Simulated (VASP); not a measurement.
# Sn2Ir in VASP: relaxation of the atoms with r2SCAN

Aim: the relaxation of the atoms of Sn2Ir with r2SCAN.

All numbers are computed with VASP 6.6.1; they aren't measurements. Logs are shortened: lines on timing, memory, paths and dates and some standing lists are left out, and cuts for length are marked.

## (1) The cell of the first run

The cell holds a slab with vacuum, 9 atoms: a = 4.482 Å, b = 4.482 Å, c = 24.063 Å, α = 90.00°, β = 90.00°, γ = 60.00°.

## (2) Relaxation of the atoms, r2SCAN

Contents of POSCAR:

```
Sn2Ir
1.0
    4.4816427792      0.0000000000      0.0000000000
    2.2408213896      3.8812164974      0.0000000000
    0.0000000000      0.0000000000     24.0629265168
Sn Ir
6 3
Selective dynamics
Direct
    0.3333333333      0.3333333333      0.3289214010  F F F
    0.0000000000      0.0000000000      0.4049563339  F F F
    0.6666666667      0.6666666667      0.4809912668  F F F
    0.3333333333      0.3333333333      0.5570261997  T T T
    0.0000000000      0.0000000000      0.6330611326  T T T
    0.6666666667      0.6666666667      0.7090960655  T T T
    0.0000000000      0.0000000000      0.2909039345  F F F
    0.3333333333      0.3333333333      0.4429738003  F F F
    0.6666666667      0.6666666667      0.5950436661  T T T
```

Contents of INCAR.step1:

```
PREC = Accurate
ENCUT = 520
ISMEAR = 1
SIGMA = 0.15
LREAL = F
LASPH = T
NELM = 60
LDIPOL = T
IDIPOL = 3
DIPOL = 0.5 0.5 0.494
GGA = PE
ALGO = Normal
EDIFF = 1E-4
LWAVE = T
LCHARG = F
KPAR = 4
```

Contents of INCAR.step2:

```
PREC = Accurate
ENCUT = 520
EDIFF = 1E-6
ISMEAR = 1
SIGMA = 0.15
LREAL = F
LASPH = T
NELM = 60
ALGO = Normal
ISIF = 2
LWAVE = F
LCHARG = F
LDIPOL = T
IDIPOL = 3
DIPOL = 0.5 0.5 0.494
METAGGA = R2SCAN
LMIXTAU = T
IBRION = 2
NSW = 50
EDIFFG = -0.03
ISTART = 1
KPAR = 4
```

Contents of KPOINTS:

```
Automatic mesh
0
Gamma
  5 5 1
```

Potentials or basis: VASP PAW PBE potentials, release 64 (Sn_d, Ir).

Started as:

```console
$ cat potpaw_PBE.64/Sn_d/POTCAR potpaw_PBE.64/Ir/POTCAR > POTCAR
$ cp INCAR.step1 INCAR
$ mpirun -np 4 vasp_std > vasp.out
$ cp INCAR.step2 INCAR
$ mpirun -np 4 vasp_std > vasp.out
```

OUTCAR:

```text
PREC = Accurate
   ENCUT = 520
   EDIFF = 1E-6
   ISMEAR = 1
   LREAL = F
   LASPH = T
   NELM = 60
   ISIF = 2
   METAGGA = R2SCAN
   IBRION = 2
   NSW = 50
   EDIFFG = -0.03
   ISTART = 1

 ion  position               nearest neighbor table
   1  0.333  0.333  0.329-   8 2.74   7 2.74   7 2.74   7 2.74   2 3.17   2 3.17   2 3.17
   2  0.000  0.000  0.405-   8 2.74   8 2.74   8 2.74   7 2.74   3 3.17   1 3.17   3 3.17   1 3.17
                             3 3.17   1 3.17
   3  0.667  0.667  0.481-   9 2.74   8 2.74   8 2.74   8 2.74   4 3.17   2 3.17   4 3.17   2 3.17
                             2 3.17   4 3.17
   4  0.333  0.333  0.557-   9 2.74   9 2.74   9 2.74   8 2.74   3 3.17   3 3.17   5 3.17   5 3.17
                             5 3.17   3 3.17
   5  0.000  0.000  0.633-   9 2.74   9 2.74   9 2.74   6 3.17   4 3.17   6 3.17   4 3.17   6 3.17
                             4 3.17
   6  0.667  0.667  0.709-   9 2.74   5 3.17   5 3.17   5 3.17
   7  0.000  0.000  0.291-   1 2.74   1 2.74   1 2.74   2 2.74
   8  0.333  0.333  0.443-   1 2.74   2 2.74   2 2.74   2 2.74   3 2.74   3 2.74   3 2.74   4 2.74

   9  0.667  0.667  0.595-   3 2.74   4 2.74   4 2.74   4 2.74   5 2.74   5 2.74   5 2.74   6 2.74

  LATTYP: Found a hexagonal cell.
 ALAT       =     4.4816427791
 C/A-ratio  =     5.3692201058

  Lattice vectors:

 A1 = (  -2.2408213896,  -3.8812164974,   0.0000000000)
 A2 = (   4.4816427792,   0.0000000000,   0.0000000000)
 A3 = (   0.0000000000,   0.0000000000,  24.0629265168)

Analysis of symmetry for initial positions (statically):
=====================================================================
 Subroutine PRICEL returns:
 Original cell was already a primitive cell.

 Routine SETGRP: Setting up the symmetry group for a
 hexagonal supercell.

 Subroutine GETGRP returns: Found  6 space group operations
 (whereof  6 operations were pure point group operations)
 out of a pool of 24 trial point group operations.

The static configuration has the point symmetry C_3v.

Analysis of symmetry for dynamics (positions and initial velocities):
=====================================================================
 Subroutine PRICEL returns:
 Original cell was already a primitive cell.

 Routine SETGRP: Setting up the symmetry group for a
 hexagonal supercell.

 Subroutine GETGRP returns: Found  6 space group operations
 (whereof  6 operations were pure point group operations)
 out of a pool of 24 trial point group operations.

The dynamic configuration has the point symmetry C_3v.

Analysis of constrained symmetry for selective dynamics:
=====================================================================
 Subroutine PRICEL returns:
 Original cell was already a primitive cell.

 Routine SETGRP: Setting up the symmetry group for a
 hexagonal supercell.

 Subroutine GETGRP returns: Found  6 space group operations
 (whereof  6 operations were pure point group operations)
 out of a pool of 24 trial point group operations.

The constrained configuration has the point symmetry C_3v.

 Subroutine INISYM returns: Found  6 space group operations
 (whereof  6 operations are pure point group operations),
 and found     1 'primitive' translations

----------------------------------------------------------------------------------------

                                     Primitive cell

  volume of cell :     418.5560

  direct lattice vectors                    reciprocal lattice vectors
     4.481642779  0.000000000  0.000000000     0.223132465 -0.128825589  0.000000000
     2.240821390  3.881216497  0.000000000     0.000000000  0.257651177  0.000000000
     0.000000000  0.000000000 24.062926517     0.000000000  0.000000000  0.041557705

  length of vectors
     4.481642779  4.481642779 24.062926517     0.257651177  0.257651177  0.041557705

  position of ions in fractional coordinates (direct lattice)
     0.333333333  0.333333333  0.328921401
     0.000000000  0.000000000  0.404956334
     0.666666667  0.666666667  0.480991267
     0.333333333  0.333333333  0.557026200
     0.000000000  0.000000000  0.633061133
     0.666666667  0.666666667  0.709096065
     0.000000000  0.000000000  0.290903935
     0.333333333  0.333333333  0.442973800
     0.666666667  0.666666667  0.595043666

  ion indices of the primitive-cell ions
   primitive index   ion index
                 1           1
                 2           2
                 3           3
                 4           4
                 5           5
                 6           6
                 7           7
                 8           8
                 9           9

----------------------------------------------------------------------------------------

 KPOINTS: Automatic mesh

Automatic generation of k-mesh.
 Grid dimensions read from file:
 generate k-points for:    5    5    1

 Generating k-lattice:

  Cartesian coordinates                     Fractional coordinates (reciprocal lattice)
     0.044626493 -0.025765118  0.000000000     0.200000000  0.000000000  0.000000000
     0.000000000  0.051530235  0.000000000     0.000000000  0.200000000  0.000000000
     0.000000000  0.000000000  0.041557705     0.000000000  0.000000000  1.000000000

  Length of vectors
     0.051530235  0.051530235  0.041557705

  Shift w.r.t. Gamma in fractional coordinates (k-lattice)
     0.000000000  0.000000000  0.000000000

 Subroutine IBZKPT returns following result:
 ===========================================

 Found      5 irreducible k-points:

 Following reciprocal coordinates:
            Coordinates               Weight
  0.000000  0.000000  0.000000      1.000000
  0.200000  0.000000  0.000000      6.000000
  0.400000  0.000000  0.000000      6.000000
  0.400000  0.200000  0.000000      6.000000
 -0.400000  0.200000  0.000000      6.000000
   k-points           NKPTS =      5   k-points in BZ     NKDIM =      5   number of bands    NBANDS=     66
   number of dos      NEDOS =    301   number of ions     NIONS =      9
   total plane-waves  NPLWV = 233280
   dimension x,y,z NGX =    36 NGY =   36 NGZ =  180
   dimension x,y,z NGXF=    72 NGYF=   72 NGZF=  360
   ions per type =               6   3
   NGX,Y,Z   is equivalent  to a cutoff of  13.35, 13.35, 12.44 a.u.
   NGXF,Y,Z  is equivalent  to a cutoff of  26.71, 26.71, 24.87 a.u.
 SYSTEM =  unknown system
   PREC   = accura    normal or accurate (medium, high low for compatibility)
   ISTART =      1    job   : 0-new  1-cont  2-samecut
   ICHARG =      0    charge: 1-file 2-atom 10-const
   ISPIN  =      1    spin polarized calculation?
   LNONCOLLINEAR =      F non collinear calculations
   LSORBIT =      F    spin-orbit coupling
   LASPH  =      T    aspherical Exc in radial PAW
   ENCUT  =  520.0 eV  38.22 Ry    6.18 a.u.   8.33  8.33 44.74*2*pi/ulx,y,z
   NELM   =     60;   NELMIN=  2; NELMDL=  0     # of ELM steps
   EDIFF  = 0.1E-05   stopping-criterion for ELM
   LREAL  =      F    real-space projection
   EDIFFG = -.3E-01   stopping-criterion for IOM
   NSW    =     50    number of steps for IOM
   IBRION =      2    ionic relax: 0-MD 1-quasi-New 2-CG
   NFREE  =      1    steps in history (QN), initial steepest desc. (CG)
   ISIF   =      2    stress and relaxation
   ISYM   =      2    0-nonsym 1-usesym 2-fastsym
   POTIM  = 0.5000    time-step for ionic-motion
   TEBEG  =    0.0;   TEEND  =   0.0 temperature during run
   PSTRESS=    0.0 pullay stress
   NELECT =     111.0000    total number of electrons
   NUPDOWN=      -1.0000    fix difference up-down
   EMIN   =  10.00;   EMAX   =-10.00  energy-range for DOS
   EFERMI =   0.00;   METHOD = LEGACY
   ISMEAR =     1;   SIGMA  =   0.15  broadening in eV -4-tet -1-fermi 0-gaus
   EFERMI_NEDOS =   21; number of points for ismear=-14 and -15
   IALGO  =     38    algorithm
   IMIX   =      4    mixing-type and parameters
     AMIX     =   0.40;   BMIX     =  1.00
     AMIX_MAG =   1.60;   BMIX_MAG =  1.00
  volume/ion in A,a.u.               =      46.51       313.84
  Fermi-wavevector in a.u.,A,eV,Ry     =   1.051795  1.987605 15.051768  1.106274
  Thomas-Fermi vector in A             =   2.186853
   LORBIT       =      0    0 simple, 1 ext, 2 COOP (PROOUT), +10 PAW based schemes
   METAGGA = R2SCAN    functional components
   LHFCALC =     F    Hartree Fock is set to
   AEXX    =    0.0000 exact exchange contribution
   IVDW    =     0    specifies the selected vdW correction
   LEPSILON=     F    determine dielectric tensor
   LRPA    =     F    only Hartree local field effects (RPA)
 conjugate gradient relaxation of ions
 non-spin polarized calculation
 Methfessel and Paxton  Order N= 1 SIGMA  =   0.15
  energy-cutoff  :      520.00
  volume of cell :      418.56
 maximum number of plane-waves:     11295
 NGX is ok and might be reduce to    36
   NGX = 17   NGY = 17   NGZ = 89

--------------------------------------- Ionic step        1  -------------------------------------------

 number of electron     111.0000030 magnetization

 Free energy of the ion-electron system (eV)
  ---------------------------------------------------
  ext. energy  EPLUGINS =         0.00000000
  ---------------------------------------------------
  free energy    TOTEN  =      -304.74905183 eV

  energy without entropy =     -304.72372415  energy(sigma->0) =     -304.74060927

------------------------ aborting loop because EDIFF is reached ----------------------------------------

  FORCE on cell =-STRESS in cart. coord.  units (eV):
  Direction    XX          YY          ZZ          XY          YZ          ZX
  --------------------------------------------------------------------------------------
  -------------------------------------------------------------------------------------
  Total       -4.7659398     -4.7659398     -1.0574460     -0.0000000     -0.0000000     -0.0000000
  in kB      -18.2433918    -18.2433918     -4.0477644     -0.0000000     -0.0000000     -0.0000000
  external PRESSURE =     -13.5115160 kB  Pullay stress =       0.0000000 kB
[... 67 lines left out ...]
  FREE ENERGIE OF THE ION-ELECTRON SYSTEM (eV)
  ---------------------------------------------------
  free  energy   TOTEN  =      -304.7655571416 eV

  energy  without entropy=     -304.7400567773  energy(sigma->0) =     -304.75705702

 dipolmoment           0.000000      0.000000     -0.048595 electrons x Angstroem

--------------------------------------- Ionic step        3  -------------------------------------------

 number of electron     111.0000030 magnetization

------------------------ aborting loop because EDIFF is reached ----------------------------------------
[... 169 lines left out ...]
 number of electron     111.0000035 magnetization

------------------------ aborting loop because EDIFF is reached ----------------------------------------

 vacuum level on the upper side and lower side of the slab       (xc-potential included)        -0.010        -0.070

  FORCE on cell =-STRESS in cart. coord.  units (eV):
  Direction    XX          YY          ZZ          XY          YZ          ZX
  --------------------------------------------------------------------------------------
  -------------------------------------------------------------------------------------
  Total       -5.9583314     -5.9583314     -2.8513477      0.0000000      0.0000000      0.0000000
  in kB      -22.8077102    -22.8077102    -10.9145845      0.0000000      0.0000000      0.0000000
  external PRESSURE =     -18.8433350 kB  Pullay stress =       0.0000000 kB
[... 73 lines left out ...]
--------------------------------------- Ionic step        9  -------------------------------------------

 number of electron     111.0000033 magnetization

 dipolmoment           0.000000      0.000000      0.006234 electrons x Angstroem

 Free energy of the ion-electron system (eV)
  ---------------------------------------------------
  ext. energy  EPLUGINS =         0.00000000
  ---------------------------------------------------
  free energy    TOTEN  =      -304.80012645 eV

  energy without entropy =     -304.77619430  energy(sigma->0) =     -304.79214907

 E-fermi :   1.4840     XC(G=0):  -6.4496

 val. band max:        1.4740019980   @ k =   0.4000   0.2000   0.0000
 cond. band min:       1.4917797257   @ k =   0.4000   0.0000   0.0000
 fundamental gap:      0.0177777278
 Fermi energy:         1.4840052378

 k-point     1 :       0.0000    0.0000    0.0000
  band No.  band energies     occupation
      1     -20.6123      2.00000
      2     -20.6123      2.00000
      3     -20.5322      2.00000
      4     -20.5224      2.00000
      5     -20.5224      2.00000
      6     -20.4788      2.00000
[... 334 lines left out ...]
     65       6.4243      0.00000
     66       6.6847      0.00000

------------------------ aborting loop because EDIFF is reached ----------------------------------------

 vacuum level on the upper side and lower side of the slab       (xc-potential included)         0.010        -0.052

  FORCE on cell =-STRESS in cart. coord.  units (eV):
  Direction    XX          YY          ZZ          XY          YZ          ZX
  --------------------------------------------------------------------------------------
  -------------------------------------------------------------------------------------
  Total       -6.0176501     -6.0176501     -3.0174418     -0.0000000      0.0000000      0.0000000
  in kB      -23.0347744    -23.0347744    -11.5503709     -0.0000000      0.0000000      0.0000000
  external PRESSURE =     -19.2066399 kB  Pullay stress =       0.0000000 kB
[... 24 lines left out ...]
  FREE ENERGIE OF THE ION-ELECTRON SYSTEM (eV)
  ---------------------------------------------------
  free  energy   TOTEN  =      -304.8001264477 eV

  energy  without entropy=     -304.7761943037  energy(sigma->0) =     -304.79214907

 reached required accuracy - stopping structural energy minimisation

 vacuum level on the upper side and lower side of the slab         6.183         6.124
```

It took 1.7 h on 4 MPI ranks of Intel Xeon Platinum 8259CL at 2.50GHz (Skylake/Cascade Lake), shared host; peak memory 0.74 GiB.

What came out:

| Quantity | Value |
| --- | --- |
| Free energy | -304.8001 eV |
| Energy gained by relaxing | 5.7 meV/atom |
| Ionic steps | 9 |
| Band gap on the k mesh | zero (an odd number of electrons rules out a gap without spin polarisation) |

Step by step:
```
step  energy change (eV)  largest force on free atoms (eV/Å)  pressure (GPa)
   1              0.0000                              0.6089           -1.35
   2             -0.0165                              0.4564           -1.39
   3             -0.0325                              0.2609           -1.45
   4             -0.0410                              0.1537           -1.57
   5             -0.0441                              0.2285           -1.70
   6             -0.0477                              0.1513           -1.77
   7             -0.0505                              0.0602           -1.88
   8             -0.0505                              0.0604           -1.89
   9             -0.0511                              0.0170           -1.92
```

Final structure:
```
Sn Ir
1.0
     4.48164    0.00000    0.00000
     2.24082    3.88122    0.00000
     0.00000    0.00000   24.06293
Sn Ir
6 3
Direct
  0.33333 0.33333 0.32892
  0.00000 0.00000 0.40496
  0.66667 0.66667 0.48099
  0.33333 0.33333 0.55883
  0.00000 0.00000 0.64080
  0.66667 0.66667 0.71155
  0.00000 0.00000 0.29090
  0.33333 0.33333 0.44297
  0.66667 0.66667 0.59726
```

Caveat: the PAW data sets were made with another functional, which shifts forces and pressure a little; spin-orbit coupling is left out, which moves the levels of the heavy elements.
